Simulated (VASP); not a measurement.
# NaSi11HN16 (a cell with a defect) in VASP: a series of runs, part 2 of 2

VASP 6.6.1.

## Step 3: Single point, PBE

Contents of INCAR:

```
SYSTEM = NaSi11HN16
PREC = Accurate ; ENCUT = 520
EDIFF = 1E-6 ; ISMEAR = -1
SIGMA = 0.01 ; LREAL = .FALSE.
LASPH = .TRUE. ; NELM = 120
ALGO = Normal ; ISIF = 2
LWAVE = .FALSE. ; LCHARG = .FALSE.
GGA = PE ; NBANDS = 86
GGA_COMPAT = .FALSE.
```

Contents of KPOINTS:

```
Automatic mesh
0
G
  1 1 1
  0 0 0
```

Contents of POSCAR:

```
NaSi11HN16
1.0
    7.6633883346      0.0000000000      0.0000000000
   -3.8316941673      6.6366889768      0.0000000000
    0.0000000000      0.0000000000      5.8522779955
Si N Na H
11 16 1 1
Direct
    0.2373854376      0.8300459727      0.3832228580
    0.4155113355      0.2046266574      0.1248487930
    0.8311693916      0.5905100922      0.1224446811
    0.1712149545      0.4245067377      0.3520958404
    0.5978105231      0.7620308243      0.3678499818
    0.7722539806      0.1671922260      0.1195270323
    0.2365657304      0.8306808345      0.8591649161
    0.8406278017      0.5999756437      0.6221863636
    0.1727546292      0.4226730923      0.8804862945
    0.5972194856      0.7617469423      0.8705345519
    0.7927869500      0.1677969395      0.6180390639
    0.3420987626      0.6748898516      0.3684862921
    0.6679197255      0.3243013082      0.1233283732
    0.9738193435      0.6653554956      0.3696090826
    0.3049090836      0.9559678133      0.1216896404
    0.6771677520      0.6976475033      0.1197800624
    0.3104150095      0.3215033828      0.2563933752
    0.0160692745      0.3607847516      0.1151148976
    0.7202446630      0.0262568393      0.3685577080
    0.3411696487      0.6741946042      0.8657378215
    0.7072151228      0.3381437050      0.6358398959
    0.9741520623      0.6740564857      0.8758810679
    0.2945810576      0.9661951174      0.6207865740
    0.6641928883      0.6825911274      0.6192972229
    0.3156336296      0.3229608700      0.9790382352
    0.0599198561      0.3217369874      0.6155425589
    0.7178132777      0.0260407628      0.8685572560
    0.3834789514      0.2814195136      0.6122305493
    0.6460082568      0.3078364533      0.7975378632
```

Potentials or basis: VASP PAW PBE potentials, release 64 (Si, N, Na_pv, H).

Started as:

```
cat potpaw_PBE.64/Si/POTCAR potpaw_PBE.64/N/POTCAR potpaw_PBE.64/Na_pv/POTCAR potpaw_PBE.64/H/POTCAR > POTCAR
mpirun -np 1 vasp_gam > vasp.out
```

OUTCAR:

```text
SYSTEM = NaSi11HN16
   PREC = Accurate
   ENCUT = 520
   EDIFF = 1E-6
   ISMEAR = -1
   LREAL = .FALSE.
   LASPH = .TRUE.
   NELM = 120
   ISIF = 2
   GGA = PE

 ion  position               nearest neighbor table
   1  0.237  0.830  0.383-  23 1.66  12 1.74  15 1.74  14 1.77   7 2.79   4 2.89   2 2.91   8 2.99
                             5 3.06   7 3.07   3 3.11
   2  0.416  0.205  0.125-  15 1.65  17 1.66  13 1.68  25 1.68   6 2.89   1 2.91   7 2.93  28 2.95
                             3 3.08
   3  0.831  0.591  0.122-  14 1.73  22 1.73  16 1.74  13 1.78   8 2.93   8 2.93   6 3.04   5 3.06
                            10 3.08   2 3.08   1 3.11   7 3.11
   4  0.171  0.425  0.352-  12 1.70  17 1.71  18 1.73  26 1.75   9 2.76  28 2.82   1 2.89   5 2.99
                            11 3.00   6 3.01   9 3.09
   5  0.598  0.762  0.368-  12 1.73  16 1.74  19 1.76  24 1.76  10 2.91  10 2.94   4 2.99   3 3.06
                             1 3.06   6 3.06  11 3.07   8 3.09
   6  0.772  0.167  0.120-  18 1.71  19 1.74  27 1.75  13 1.75   2 2.89  11 2.92  11 2.94   4 3.01
                             9 3.03   3 3.04   5 3.06  10 3.07
   7  0.237  0.831  0.859-  23 1.66  20 1.74  15 1.75  22 1.76   1 2.79   9 2.92   2 2.93   8 2.98
                            10 3.06   1 3.07   3 3.11
   8  0.841  0.600  0.622-  14 1.72  22 1.73  21 1.74  24 1.76   3 2.93   3 2.93   7 2.98   1 2.99
                            10 3.07   5 3.09  11 3.14
   9  0.173  0.423  0.880-  20 1.70  25 1.72  18 1.73  26 1.76   4 2.76  28 2.83   7 2.92  10 2.98
                            11 2.99   6 3.03   4 3.09
  10  0.597  0.762  0.871-  20 1.73  16 1.75  27 1.76  24 1.76   5 2.91   5 2.94   9 2.98   7 3.06
                             6 3.07   8 3.07  11 3.07   3 3.08
  11  0.793  0.168  0.618-  21 1.73  19 1.74  27 1.74  26 1.78   6 2.92   6 2.94   9 2.99   4 3.00
                             5 3.07  10 3.07   8 3.14
  12  0.342  0.675  0.368-   4 1.70   5 1.73   1 1.74
  13  0.668  0.324  0.123-   2 1.68   6 1.75   3 1.78
  14  0.974  0.665  0.370-   8 1.72   3 1.73   1 1.77
  15  0.305  0.956  0.122-   2 1.65   1 1.74   7 1.75
  16  0.677  0.698  0.120-   5 1.74   3 1.74  10 1.75
  17  0.310  0.322  0.256-  25 1.62   2 1.66   4 1.71  28 2.22
  18  0.016  0.361  0.115-   6 1.71   9 1.73   4 1.73
  19  0.720  0.026  0.369-  11 1.74   6 1.74   5 1.76
  20  0.341  0.674  0.866-   9 1.70  10 1.73   7 1.74
  21  0.707  0.338  0.636-  29 1.03  11 1.73   8 1.74
[... 206 lines left out ...]
 non-spin polarized calculation
  energy-cutoff  :      520.00
  volume of cell :      297.64
 maximum number of plane-waves:      3980
 NGX is ok and might be reduce to    60
   NGX = 29   NGY = 29   NGZ = 21

 number of electron     131.9999994 magnetization

 Free energy of the ion-electron system (eV)
  ---------------------------------------------------
  ext. energy  EPLUGINS =         0.00000000
  ---------------------------------------------------
  free energy    TOTEN  =      -217.71038995 eV

  energy without entropy =     -217.71038995  energy(sigma->0) =     -217.71038995

 E-fermi :   6.5718     XC(G=0): -10.6436

 val. band max:        6.2416325049   @ k =   0.0000   0.0000   0.0000
 cond. band min:       9.9780609947   @ k =   0.0000   0.0000   0.0000
 fundamental gap:      3.7364284898
 Fermi energy:         6.5717716705

 k-point     1 :       0.0000    0.0000    0.0000
  band No.  band energies     occupation
      1     -16.0914      2.00000
      2     -16.0274      2.00000
      3     -15.9302      2.00000
      4     -12.5686      2.00000
      5     -11.4548      2.00000
      6     -10.4300      2.00000
[... 70 lines left out ...]
     77      12.1136      0.00000
     78      12.8992      0.00000
 [bands above 78 left out]

------------------------ aborting loop because EDIFF is reached ----------------------------------------

  FORCE on cell =-STRESS in cart. coord.  units (eV):
  Direction    XX          YY          ZZ          XY          YZ          ZX
  --------------------------------------------------------------------------------------
  -------------------------------------------------------------------------------------
  Total       17.0407123     10.3141021     20.4472221     -3.4701991      0.7372663     -0.4432620
  in kB       91.7278219     55.5193996    110.0645975    -18.6796066      3.9686037     -2.3860188
  external PRESSURE =      85.7706063 kB  Pullay stress =       0.0000000 kB

 VOLUME and BASIS-vectors are now :
 -----------------------------------------------------------------------------
  energy-cutoff  :      520.00
  volume of cell :      297.64
      direct lattice vectors                 reciprocal lattice vectors
     7.663388335  0.000000000  0.000000000     0.130490581  0.075338772  0.000000000
    -3.831694167  6.636688977  0.000000000     0.000000000  0.150677545  0.000000000
     0.000000000  0.000000000  5.852277995     0.000000000  0.000000000  0.170873633

 POSITION                                       TOTAL-FORCE (eV/Angst)
 -----------------------------------------------------------------------------------
     -1.36131      5.50876      2.24273        -0.185369      0.274080      0.158108
      2.40016      1.35804      0.73065         0.258427      0.361398     -0.111815
      4.10692      3.91903      0.71658         0.182836      0.289662     -0.012968
     -0.31449      2.81732      2.06056        -0.408398     -0.039402      0.239058
      1.66139      5.05736      2.15276         0.392001     -0.195633     -0.039280
      5.27745      1.10960      0.69951         0.102449     -0.136846     -0.063019
[... 21 lines left out ...]
      1.86043      1.86769      3.58294        -0.234324      0.103100      0.002481
      3.77108      2.04301      4.66741         0.142858      0.087740     -0.457779
 -----------------------------------------------------------------------------------
    total drift:                                0.000577     -0.000839      0.000145

  FREE ENERGIE OF THE ION-ELECTRON SYSTEM (eV)
  ---------------------------------------------------
  free  energy   TOTEN  =      -217.7103899489 eV

  energy  without entropy=     -217.7103899489  energy(sigma->0) =     -217.71038995
```

OSZICAR:

```text
N       E                     dE             d eps       ncg     rms          rms(c)
DAV:   1     0.132709124577E+04    0.13271E+04   -0.72116E+04   172   0.156E+03
DAV:   2    -0.881989719955E+02   -0.14153E+04   -0.13275E+04   228   0.383E+02
DAV:   3    -0.245810654605E+03   -0.15761E+03   -0.15515E+03   202   0.145E+02
DAV:   4    -0.251851525665E+03   -0.60409E+01   -0.59824E+01   208   0.299E+01
DAV:   5    -0.252032995789E+03   -0.18147E+00   -0.18105E+00   224   0.541E+00    0.417E+01
DAV:   6    -0.218075266207E+03    0.33958E+02   -0.12441E+02   200   0.342E+01    0.187E+01
DAV:   7    -0.217828655811E+03    0.24661E+00   -0.84104E+00   224   0.958E+00    0.896E+00
DAV:   8    -0.217711317787E+03    0.11734E+00   -0.70625E-01   200   0.317E+00    0.297E+00
DAV:   9    -0.217702404344E+03    0.89134E-02   -0.15232E-01   200   0.160E+00    0.568E-01
DAV:  10    -0.217707788865E+03   -0.53845E-02   -0.25278E-02   208   0.587E-01    0.400E-01
DAV:  11    -0.217709657161E+03   -0.18683E-02   -0.48449E-03   216   0.279E-01    0.159E-01
DAV:  12    -0.217710247009E+03   -0.58985E-03   -0.95884E-04   200   0.127E-01    0.490E-02
DAV:  13    -0.217710365969E+03   -0.11896E-03   -0.24439E-04   208   0.582E-02    0.235E-02
DAV:  14    -0.217710380292E+03   -0.14323E-04   -0.26942E-05   216   0.244E-02    0.926E-03
DAV:  15    -0.217710387868E+03   -0.75765E-05   -0.10282E-05   208   0.122E-02    0.492E-03
DAV:  16    -0.217710389502E+03   -0.16341E-05   -0.16762E-06   152   0.516E-03    0.186E-03
DAV:  17    -0.217710389949E+03   -0.44678E-06   -0.64251E-07   136   0.333E-03
   1 F= -.21771039E+03 E0= -.21771039E+03  d E =-.317072E-14
```

stdout:

```text
POSCAR found type information on POSCAR SiN NaH
 POSCAR found :  4 types and      29 ions
 scaLAPACK will be used
 -----------------------------------------------------------------------------
|                                                                             |
|                                                                             |
|     You have a (more or less) 'large supercell' and for larger cells it     |
|     might be more efficient to use real-space projection operators.         |
|     Therefore, try LREAL= Auto in the INCAR file.                           |
|     Mind: For very accurate calculation, you might also keep the            |
|     reciprocal projection scheme (i.e. LREAL=.FALSE.).                      |
|                                                                             |
 -----------------------------------------------------------------------------

 LDA part: xc-table for (Slater+PW92), standard interpolation
 POSCAR, INCAR and KPOINTS ok, starting setup
 FFT: planning ... GRIDC
 FFT: planning ... GRID_SOFT
 FFT: planning ... GRID
 WAVECAR not read
 entering main loop
```

It took 41 s on 1 thread of Intel Xeon 8259CL, shared host; peak memory 0.4 GiB.

Results:

| Property | Result |
| --- | --- |
| Free energy | -217.7104 eV |
| Pressure | 8.6 GPa |
| Largest force | 1.178 eV/Å |

Forces in eV/Å, atoms in the order of the input:
```
Si  -0.185  0.274  0.158
Si   0.258  0.361 -0.112
Si   0.183  0.290 -0.013
Si  -0.408 -0.039  0.239
Si   0.392 -0.196 -0.039
Si   0.102 -0.137 -0.063
Si  -0.206  0.262 -0.128
Si   0.296  0.298 -0.054
Si  -0.360 -0.058 -0.251
Si   0.385 -0.099  0.081
Si   0.157 -0.157 -0.004
N   -0.014 -0.061  0.147
N   -0.558 -0.481 -0.164
N   -0.409 -0.210  0.328
N    0.291 -0.583  0.045
N   -0.354  0.423  0.063
N    0.353 -0.098 -0.179
N   -0.023  0.352  0.023
N   -0.032  0.642  0.007
N   -0.024 -0.064  0.025
N    0.260  0.043  0.498
N   -0.380 -0.036 -0.301
N   -0.010 -1.174 -0.086
N   -0.356  0.190 -0.013
N    0.315 -0.214  0.098
N    0.404 -0.160  0.045
N    0.014  0.440  0.107
Na  -0.234  0.103  0.002
H    0.143  0.088 -0.458
```

Stress tensor (GPa, compression positive):
```
 9.17 -1.87 -0.24
-1.87  5.55  0.40
-0.24  0.40 11.01
```

Caveat: the k points lie up to 1.07 Å⁻¹ apart, too coarse for converged energies, forces and pressures.
